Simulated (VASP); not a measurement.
Cu3Sb: equation of state with PBE

Crystal: Cu3Sb.

```xyz
4
Lattice="0.0000 3.1130 3.1130 3.1130 0.0000 3.1130 3.1130 3.1130 0.0000" Properties=species:S:1:pos:R:3 pbc="T T T"
Sb    0.0000    0.0000    0.0000
Cu    4.6694    4.6694    4.6694
Cu    1.5565    1.5565    1.5565
Cu    3.1130    3.1130    3.1130
```

The cell comes from a database or a generator and needn't be the stable form of this composition.

```yaml
Program: VASP 6.6.1
Task: equation of state
Functional: PBE
Potentials_or_basis: VASP PAW PBE potentials, release 64 (Sb, Cu)
Cutoff: 520 eV
k_mesh: 7 × 7 × 7
Occupations: fermi-dirac, width 0.05 eV
Spin: no spin polarisation
Further_INCAR_settings: ALGO = Normal; EDIFF = 1e-07; NBANDS = 27
```

The equilibrium volume is 15.32 Å³/atom. The bulk modulus is 98 GPa and the pressure derivative of the bulk modulus is 4.9.

Energy against volume, from the lowest point:
```
volume (Å³/atom)  energy (meV/atom)
          14.178              30.28
          14.480              15.70
          14.781               6.14
          15.083               1.07
          15.385               0.00
          15.686               2.48
          15.988               8.14
```

All runs of the series together: 7 min on 1 thread of AMD EPYC 7R43 64-Core Processor (Zen 3) (shared host).

Spin-orbit coupling is left out, which matters for the levels of Sb.
